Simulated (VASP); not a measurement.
Hg8TeF15 (a cell with a defect), 24 atoms in the cell. The cell holds a defect, 24 atoms: a = 7.835 Å, b = 7.835 Å, c = 7.835 Å, α = 60.00°, β = 60.00°, γ = 60.00°. 

```yaml
Program: VASP 6.6.1
Task: electric field gradients
Functional: PBE
Potentials_or_basis: VASP PAW PBE potentials, release 64 (Hg, Te, F)
Cutoff: 520 eV
k_mesh: 3 × 3 × 3
Occupations: fermi-dirac, width 0.01 eV
Spin: no spin polarisation
Dipole_correction: no
Charge: -1
Further_INCAR_settings: LREAL = Auto; ALGO = Fast; EDIFF = 1e-08; NBANDS = 122; NELECT = 208.0
```

Potentials or basis: VASP PAW PBE potentials, release 64 (Hg, Te, F).

Launch:

```console
$ cat potpaw_PBE.64/Hg/POTCAR potpaw_PBE.64/Te/POTCAR potpaw_PBE.64/F/POTCAR > POTCAR
$ mpirun -np 1 vasp_std > vasp.out
```

Hardware: 1 thread of Intel(R) Xeon(R) 6975P-C (Granite Rapids) (shared host).

Problem. How long does it take, and how much memory?

Solution. Run time: 3.5 min on 1 thread of Intel(R) Xeon(R) 6975P-C (Granite Rapids), with other jobs on the host, peak memory 0.54 GiB. Counts: scf iterations 24, k points 4.
